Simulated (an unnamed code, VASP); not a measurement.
## H18C11O9 (amorphous polycarbonate of ethylene at 300 K) in two plane-wave programs

Aim: how closely do two programs agree when they are given the same cell, functional and k mesh? Of the first pair: The structure shown is the start of the unnamed-code relaxation below; VASP solves that cell, so the two are compared at the walk's first step.

Program: the unnamed code. Level of theory: plane waves, with VASP 6.6.1 beside it; LDA. Results are calculated unless marked as measured.

### 1. The structure

The cell holds 152 atoms: 44 C, 36 O and 72 H. Its edges and angles: a = 10.848 Å, b = 10.753 Å, c = 11.284 Å, α = 88.8°, β = 91.8°, γ = 88.8°. As first built, before any earlier steps moved the atoms or strained the cell (in the runner's words): 4 polycarbonate of ethylene chains of 3 units placed at random, at 1.28 g/cm^3; overlaps pushed apart, then 20 ps at 800 K with MMFF94 bonds, angles, torsions, charges and radii (Halgren, J. Comput. Chem. 17, 490 (1996)) in harmonic and 12-6 forms; charges of ions scaled by 0.8. Snapshot after 30 ps at 300 K and fixed volume.

### 2. The unnamed code: relaxation, LDA

The unnamed code runs on its default PAW (the set named soft_2) files.

The two programs are compared at the cell with which this relaxation starts, whose forces are those of its first step.

input.yaml

```yaml
crystal:
  lattice:
    - [10.84594, 0.11015, -0.17602]
    - [0.10905, 10.75169, 0.11979]
    - [-0.17426, 0.11979, 11.28177]
  atoms:
    - { symbol: C, position: [0.08624, 0.53586, 0.86845] }
    - { symbol: O, position: [0.09077, 0.46303, 0.76487] }
    - { symbol: C, position: [0.01524, 0.36864, 0.76096] }
    - { symbol: O, position: [0.94679, 0.33693, 0.83762] }
    - { symbol: O, position: [0.02753, 0.31454, 0.65758] }
    - { symbol: C, position: [0.94003, 0.22327, 0.62848] }
    - { symbol: C, position: [0.96487, 0.18097, 0.50732] }
    - { symbol: O, position: [0.0791, 0.11473, 0.51098] }
    - { symbol: C, position: [0.09851, 0.04646, 0.4169] }
    - { symbol: O, position: [0.02889, 0.03471, 0.33312] }
    - { symbol: O, position: [0.20782, 0.9907, 0.4316] }
    - { symbol: C, position: [0.2468, 0.92378, 0.33144] }
    - { symbol: C, position: [0.27929, 0.00842, 0.23129] }
    - { symbol: O, position: [0.38758, 0.07381, 0.25789] }
    - { symbol: C, position: [0.37342, 0.18902, 0.29595] }
    - { symbol: O, position: [0.27735, 0.24187, 0.31374] }
    - { symbol: O, position: [0.48382, 0.23512, 0.30998] }
    - { symbol: C, position: [0.49272, 0.35881, 0.35384] }
    - { symbol: C, position: [0.61005, 0.36683, 0.42514] }
    - { symbol: C, position: [0.72203, 0.37463, 0.35109] }
    - { symbol: H, position: [0.00419, 0.59725, 0.86219] }
    - { symbol: H, position: [0.0842, 0.47665, 0.94931] }
    - { symbol: H, position: [0.16854, 0.59233, 0.86888] }
    - { symbol: H, position: [0.94623, 0.14569, 0.6945] }
    - { symbol: H, position: [0.84736, 0.26556, 0.63029] }
    - { symbol: H, position: [0.97075, 0.26144, 0.44519] }
    - { symbol: H, position: [0.89034, 0.12211, 0.47378] }
    - { symbol: H, position: [0.17351, 0.8624, 0.29967] }
    - { symbol: H, position: [0.32733, 0.86852, 0.36343] }
    - { symbol: H, position: [0.20374, 0.07394, 0.20727] }
[... 116 atom lines left out ...]
    - { symbol: H, position: [0.97618, 0.02992, 0.891] }
    - { symbol: H, position: [0.11375, 0.801, 0.80228] }
    - { symbol: H, position: [0.00494, 0.89272, 0.71978] }
    - { symbol: H, position: [0.25368, 0.98379, 0.81952] }
    - { symbol: H, position: [0.21636, 0.95422, 0.66767] }
    - { symbol: H, position: [0.14438, 0.07937, 0.7389] }
kpoints:
  mp_grid: { grid: [1, 1, 1] }
hamiltonian:
  xc: lda
scf:
  occupations: { method: fixed }
output:
  forces: true
  eigenvalues: true
  stress: true
relax:
  f_tol: 0.05
  max_steps: 70
```

Started as:

```
> dft run input.yaml --threads 4 --pin off --max-ram 8192MiB --backend cpu --events-out ev --progress --plain --runs-dir out
```

Numbers of over 12 decimals in the logs are rounded to 6 here.

The log of the run:

```text
Warning: output.stress: scf.convergence.dr2_threshold = 1e-7 eV (the SCF's general default) is looser than the 1.08e-8 eV advised for a printed stress (1e-10 eV for each atom of the cell: 152, of which 108 are counted). What an SCF threshold leaves in a stress goes as its square root, and in the free energy as the threshold itself, and one threshold admits the most on a small cell: [figures from the program's tests c [...]
Engine: dft, x86_64-unknown-linux-gnu
Pseudopotentials: kind: paw
Pseudopotential: C, paw, valence charge 4, recommended cutoff 420 eV (normal), C.paw
Pseudopotential: O, paw, valence charge 6, recommended cutoff 420 eV (normal), O.paw
Pseudopotential: H, paw, valence charge 1, recommended cutoff 420 eV (normal), H.paw
Functional definition: SPW92
  exchange = slater_x
  correlation = pw_c
Crystal: 152 atoms, lattice volume = 1314.966 Å³
Basis set: ecut = 420 eV, 25659 PW (Γ)
Bands: 384, of which v1, the nominal top of the filled ones, is band 232 counted from 1 (231 counted from 0)
Symmetry: 1 space group operations
Space group: P1 (ITA 1), of the structure as read, at distance tolerance 1.1e-4 Å
k-points: 1
Non-local potential: C, projectors of the file, l = 0: 2, l = 1: 2, l = 2: 1
Non-local potential: O, projectors of the file, l = 0: 2, l = 1: 2, l = 2: 1
Non-local potential: H, projectors of the file, l = 0: 2, l = 1: 1
PAW form: soft (Blöchl's): semilocal exchange-correlation on the pseudo side does not see the compensation charge
PAW frozen core: C, regenerated for the run's functional, and the local potential with it (the file was generated under x = pbe(κ = 0.804, μ = 0.219515), c = pbe(β = 0.066725))
PAW frozen core: O, regenerated for the run's functional, and the local potential with it (the file was generated under x = pbe(κ = 0.804, μ = 0.219515), c = pbe(β = 0.066725))
PAW one-centre angular grid: C, 110 points (default); XC on 64 Gauss nodes
PAW one-centre angular grid: O, 110 points (default); XC on 64 Gauss nodes
PAW one-centre angular grid: H, 110 points (default); XC on 64 Gauss nodes
Initial density: superposition of atomic densities (neutral atoms: chi_scale 0, normalization atom), corrected by the library's trained network
Initial wavefunctions: pseudopotential atomic-orbital guess
Functional: x = slater, c = lda
SCF iter   1: F=—  HF=-31790.255716 eV  |F-HF|=—  |Δ(HF+E_count)|=         —  Δρ=1.21e-2  dr2=1.46e0  ethr=1.77e-3  ⟨swp⟩=5.0  Hψ=1329  notcnv=0  defer=148
preconditioner: auto → Resta (q_TF=auto, 2.293 Å⁻¹)  ε∞=2.6  [insulator: Δε(μ)=5.798 eV  Ē_g=17.335 eV  n_scr=256 (ndim 8)  ℏωp=22.1 eV  f_vac=0.164  ε∞_Penn≈2.6]
SCF iter   2: F=—  HF=-31789.844049 eV  |F-HF|=—  |Δ(HF+E_count)|=   4.12e-1  Δρ=5.29e-3  dr2=2.79e-1  ethr=3.14e-4  ⟨swp⟩=2.0  Hψ=642  notcnv=0  defer=149
SCF iter   3: F=—  HF=-31789.761426 eV  |F-HF|=—  |Δ(HF+E_count)|=   8.26e-2  Δρ=2.47e-3  dr2=7.18e-2  ethr=6.00e-5  ⟨swp⟩=2.0  Hψ=451  notcnv=0  defer=150
SCF iter   4: F=—  HF=-31789.743295 eV  |F-HF|=—  |Δ(HF+E_count)|=   1.81e-2  Δρ=6.87e-4  dr2=5.98e-3  ethr=1.55e-5  ⟨swp⟩=2.0  Hψ=453  notcnv=0  defer=150
SCF iter   5: F=—  HF=-31789.741976 eV  |F-HF|=—  |Δ(HF+E_count)|=   1.32e-3  Δρ=3.16e-4  dr2=1.11e-3  ethr=1.29e-6  ⟨swp⟩=2.0  Hψ=589  notcnv=0  defer=150
SCF iter   6: F=—  HF=-31789.742004 eV  |F-HF|=—  |Δ(HF+E_count)|=   2.79e-5  Δρ=9.18e-5  dr2=1.33e-4  ethr=2.40e-7  ⟨swp⟩=2.0  Hψ=450  notcnv=0  defer=150
SCF iter   7: F=-31789.742020 eV  HF=-31789.742018 eV  |F-HF|=1.47e-6  |Δ(HF+E_count)|=   1.48e-5  Δρ=2.76e-5  dr2=1.07e-5  ethr=1.35e-8  ⟨swp⟩=14.0  Hψ=2736  notcnv=0
SCF 1 converged in 7 iterations: F = -31789.742020 eV  dr2 = 1.07e-5
  greatest PAW one-centre occupation: 0.873 electrons in one spin orbital (limit 2), on the O atom at site 47 (counted from 0), in its partial waves of l = 0
[...]
- { symbol: O, position: [0.421125, 0.753656, 0.185426] }
    - { symbol: C, position: [0.508188, 0.706170, 0.259393] }
    - { symbol: O, position: [0.572765, 0.616494, 0.241055] }
    - { symbol: O, position: [0.511645, 0.772696, 0.357069] }
    - { symbol: C, position: [0.606849, 0.733473, 0.440813] }
    - { symbol: C, position: [0.733288, 0.764705, 0.401461] }
    - { symbol: O, position: [0.763315, 0.888750, 0.429427] }
    - { symbol: C, position: [0.727554, 0.982424, 0.356085] }
    - { symbol: O, position: [0.734555, 0.088776, 0.386826] }
    - { symbol: O, position: [0.688616, 0.945115, 0.251092] }
    - { symbol: C, position: [0.660691, 0.043333, 0.165391] }
    - { symbol: C, position: [0.585368, 0.991585, 0.065720] }
    - { symbol: C, position: [0.644816, 0.879797, 0.010976] }
    - { symbol: H, position: [0.396569, 0.826470, 0.583968] }
    - { symbol: H, position: [0.400394, 0.663495, 0.546820] }
    - { symbol: H, position: [0.259092, 0.753275, 0.526318] }
    - { symbol: H, position: [0.401012, 0.861243, 0.971886] }
    - { symbol: H, position: [0.253702, 0.812139, 0.028744] }
    - { symbol: H, position: [0.498486, 0.659982, 0.045982] }
    - { symbol: H, position: [0.351395, 0.606970, 0.089803] }
    - { symbol: H, position: [0.586636, 0.785272, 0.521492] }
    - { symbol: H, position: [0.600926, 0.632214, 0.457259] }
    - { symbol: H, position: [0.801132, 0.704857, 0.451429] }
    - { symbol: H, position: [0.743347, 0.748198, 0.306162] }
    - { symbol: H, position: [0.748793, 0.078960, 0.134171] }
    - { symbol: H, position: [0.612964, 0.119240, 0.210456] }
    - { symbol: H, position: [0.571921, 0.067619, -0.00117969] }
    - { symbol: H, position: [0.493359, 0.969769, 0.098929] }
    - { symbol: H, position: [0.655691, 0.800592, 0.074533] }
    - { symbol: H, position: [0.737949, 0.900710, 0.981000] }
    - { symbol: H, position: [0.591011, 0.849114, 0.932819] }
    - { symbol: C, position: [0.717670, 0.932401, 0.715413] }
    - { symbol: O, position: [0.639477, 0.037753, 0.730837] }
    - { symbol: C, position: [0.546286, 0.048649, 0.652974] }
    - { symbol: O, position: [0.525128, 0.980678, 0.571090] }
    - { symbol: O, position: [0.479089, 0.148854, 0.678603] }
    - { symbol: C, position: [0.379411, 0.175795, 0.596650] }
    - { symbol: C, position: [0.316760, 0.292872, 0.632036] }
    - { symbol: O, position: [0.395286, 0.395711, 0.611678] }
    - { symbol: C, position: [0.447819, 0.445787, 0.705992] }
    - { symbol: O, position: [0.424121, 0.426200, 0.808208] }
    - { symbol: O, position: [0.532330, 0.524472, 0.667912] }
    - { symbol: C, position: [0.606223, 0.580419, 0.757491] }
    - { symbol: C, position: [0.725438, 0.510579, 0.779414] }
    - { symbol: O, position: [0.794366, 0.500787, 0.674387] }
    - { symbol: C, position: [0.867564, 0.595884, 0.651798] }
    - { symbol: O, position: [0.876919, 0.688389, 0.710055] }
    - { symbol: O, position: [0.928161, 0.571121, 0.554928] }
    - { symbol: C, position: [0.021371, 0.658083, 0.525583] }
    - { symbol: C, position: [0.075237, 0.616666, 0.412030] }
    - { symbol: C, position: [0.145259, 0.494300, 0.424726] }
    - { symbol: H, position: [0.665217, 0.846851, 0.728850] }
    - { symbol: H, position: [0.755388, 0.933364, 0.625834] }
    - { symbol: H, position: [0.790953, 0.935383, 0.784531] }
    - { symbol: H, position: [0.416085, 0.184669, 0.506884] }
    - { symbol: H, position: [0.313184, 0.099307, 0.595387] }
    - { symbol: H, position: [0.292732, 0.290392, 0.726296] }
[...]
- { symbol: C, position: [0.954729, 0.161038, 0.097934] }
    - { symbol: O, position: [0.080804, 0.161710, 0.067748] }
    - { symbol: C, position: [0.136567, 0.268907, 0.078076] }
    - { symbol: O, position: [0.092658, 0.364815, 0.113472] }
    - { symbol: O, position: [0.251139, 0.252956, 0.041751] }
    - { symbol: C, position: [0.326956, 0.357982, 0.052242] }
    - { symbol: C, position: [0.455590, 0.311200, 0.033902] }
    - { symbol: O, position: [0.531759, 0.415866, 0.047744] }
    - { symbol: C, position: [0.651451, 0.388752, 0.047891] }
    - { symbol: O, position: [0.696116, 0.285758, 0.038531] }
    - { symbol: O, position: [0.713186, 0.492941, 0.059807] }
    - { symbol: C, position: [0.843320, 0.474078, 0.074520] }
    - { symbol: C, position: [0.898055, 0.591120, 0.116555] }
    - { symbol: O, position: [0.879495, 0.687435, 0.028821] }
    - { symbol: C, position: [0.971039, 0.766430, 0.016992] }
    - { symbol: O, position: [0.070839, 0.758535, 0.068066] }
    - { symbol: O, position: [0.933535, 0.854821, 0.940062] }
    - { symbol: C, position: [0.023824, 0.940490, 0.902419] }
    - { symbol: C, position: [0.078669, 0.899773, 0.788974] }
    - { symbol: C, position: [0.180427, 0.984822, 0.753276] }
[...]
- { symbol: H, position: [0.853085, 0.621588, 0.197997] }
    - { symbol: H, position: [0.094801, 0.949747, 0.973789] }
    - { symbol: H, position: [0.974693, 0.031166, 0.891128] }
    - { symbol: H, position: [0.114110, 0.803167, 0.801308] }
    - { symbol: H, position: [0.0052248, 0.896228, 0.719055] }
    - { symbol: H, position: [0.256205, 0.985293, 0.820844] }
    - { symbol: H, position: [0.219424, 0.956840, 0.668632] }
    - { symbol: H, position: [0.146656, 0.081790, 0.740128] }
```

Run time: 55 s. Hardware: 4 threads of Intel Xeon Platinum 8375C at 2.90GHz (Ice Lake), shared host; peak memory 1.7 GiB.

Reading the cycles: dr2 is the Hartree energy of the density residual (eV), the measure of convergence; HF is the Harris–Foulkes estimate of the energy, which meets the free energy F at convergence.

### 3. VASP: single point, LDA, start cell, pair 1

The same cell, functional (in two slightly different forms) and mesh now go to VASP, with its own data sets.

Lines of VASP's logs that name or quote its potential files are left out.

INCAR

```
SYSTEM = H18C11O9
PREC = Accurate
ENCUT = 520
EDIFF = 1E-06
NELM = 120
ISMEAR = 0
SIGMA = 0.01
LREAL = Auto
ALGO = Normal
GGA = CA
NBANDS = 338
LORBIT = 11
LWAVE = .FALSE.
LCHARG = .FALSE.
ISIF = 2
LASPH = .TRUE.
GGA_COMPAT = .FALSE.
EFERMI = MIDGAP
```

POSCAR

```
H18C11O9
1.0
   10.8459400000      0.1101500000     -0.1760200000
    0.1090500000     10.7516900000      0.1197900000
   -0.1742600000      0.1197900000     11.2817700000
C O H
44 36 72
Direct
    0.0862443890      0.5358569824      0.8684533038
    0.0152412629      0.3686364902      0.7609642638
    0.9400264202      0.2232738290      0.6284756274
    0.9648744623      0.1809712994      0.5073192106
    0.0985145381      0.0464585675      0.4169004737
    0.2468036552      0.9237814596      0.3314358118
    0.2792921832      0.0084200553      0.2312892721
    0.3734171505      0.1890229129      0.2959540774
    0.4927218612      0.3588124413      0.3538404665
    0.6100514898      0.3668330502      0.4251405881
    0.7220330803      0.3746304999      0.3510898800
    0.3441035467      0.7392507667      0.5827023824
    0.3634706597      0.7587888328      0.7880574406
    0.3417228624      0.7815988515      0.9929933274
    0.4067341215      0.6907804171      0.0771461175
    0.5074490117      0.7061482428      0.2597670115
    0.6051383430      0.7327389260      0.4412908307
    0.7308879110      0.7622717789      0.4022275187
    0.7288622308      0.9801530792      0.3574068424
    0.6624871915      0.0420894371      0.1669125591
    0.5872294693      0.9910584172      0.0673161431
    0.6448683138      0.8790108565      0.0118166751
    0.7149725611      0.9321469956      0.7161719820
    0.5446589202      0.0476007713      0.6537864862
    0.3789926614      0.1744059413      0.5976737871
    0.3176808299      0.2921724605      0.6324378923
    0.4480418107      0.4447922567      0.7060667480
    0.6050001161      0.5797670541      0.7570214448
    0.7243755576      0.5120972450      0.7780215743
    0.8661929467      0.5973160405      0.6514061884
[... 116 atom lines left out ...]
    0.9761811472      0.0299246824      0.8909987287
    0.1137529037      0.8009963686      0.8022829247
    0.0049399590      0.8927185410      0.7197834008
    0.2536826649      0.9837883051      0.8195172585
    0.2163565378      0.9542209993      0.6676680117
    0.1443770916      0.0793720778      0.7389004806
```

KPOINTS

```
Automatic mesh
0
Gamma
1 1 1
0 0 0
```

PAW data sets: C, O and H (LDA family, release 64).

Started as:

```
> export OMP_NUM_THREADS=4
> mpirun -np 1 vasp_gam
```

The log of the run:

```text
[banner, memory and clock lines left out]
running    1 mpi-ranks, on    1 nodes
[...]
Offloading initialized ...    1 GPUs detected
[...]
LDA part: xc-table for (Slater(with rela. corr.)+CA(PZ))
 , standard interpolation
 POSCAR, INCAR and KPOINTS ok, starting setup
[...]
entering main loop
       N       E                     dE             d eps       ncg     rms          rms(c)
DAV:   1     0.348535411516E+04    0.34854E+04   -0.26319E+05   684   0.133E+03
DAV:   2    -0.704961883753E+03   -0.41903E+04   -0.39941E+04   854   0.323E+02
DAV:   3    -0.104801390552E+04   -0.34305E+03   -0.33988E+03   824   0.950E+01
DAV:   4    -0.105512716206E+04   -0.71133E+01   -0.70823E+01   840   0.149E+01
[...]
DAV:  16    -0.975271336439E+03    0.21845E-04   -0.23247E-05   824   0.257E-02    0.705E-03
DAV:  17    -0.975271332777E+03    0.36615E-05   -0.27929E-05   840   0.170E-02    0.483E-03
DAV:  18    -0.975271332641E+03    0.13661E-06   -0.70188E-06   832   0.650E-03
   1 F= -.97527133E+03 E0= -.97527133E+03  d E =0.000000E+00
```

Parts of OUTCAR (step 3):

```text
  FREE ENERGIE OF THE ION-ELECTRON SYSTEM (eV)
  ---------------------------------------------------
  free  energy   TOTEN  =      -975.2713326406 eV

  energy  without entropy=     -975.2713326406  energy(sigma->0) =     -975.27133264
```

The run ends at a pressure of 2.28 GPa, with forces up to 1.5 eV/Å.

[end of part 1 of 2]

[Lines on the potential files, build, host, timing and source positions are cut from VASP's logs without a mark.]

[Logs are printed without paths, hosts, clocks, repeated set-up lines and the standing remarks that a program may print on its own settings, such as how far it seeks lower states.]

[Hosts, paths, dates, database ids (printed as entryN), source tags and the programs' standing remarks are cut or masked in the printed files.]

[VASP runs that did not converge can be left out without a line of their own.]

[The MMFF94 radii named for the starting cell were scaled by 0.96; in molecules described by MMFF94, hydrogen bound to N, O or S took a small fixed 12-6 site in their place.]
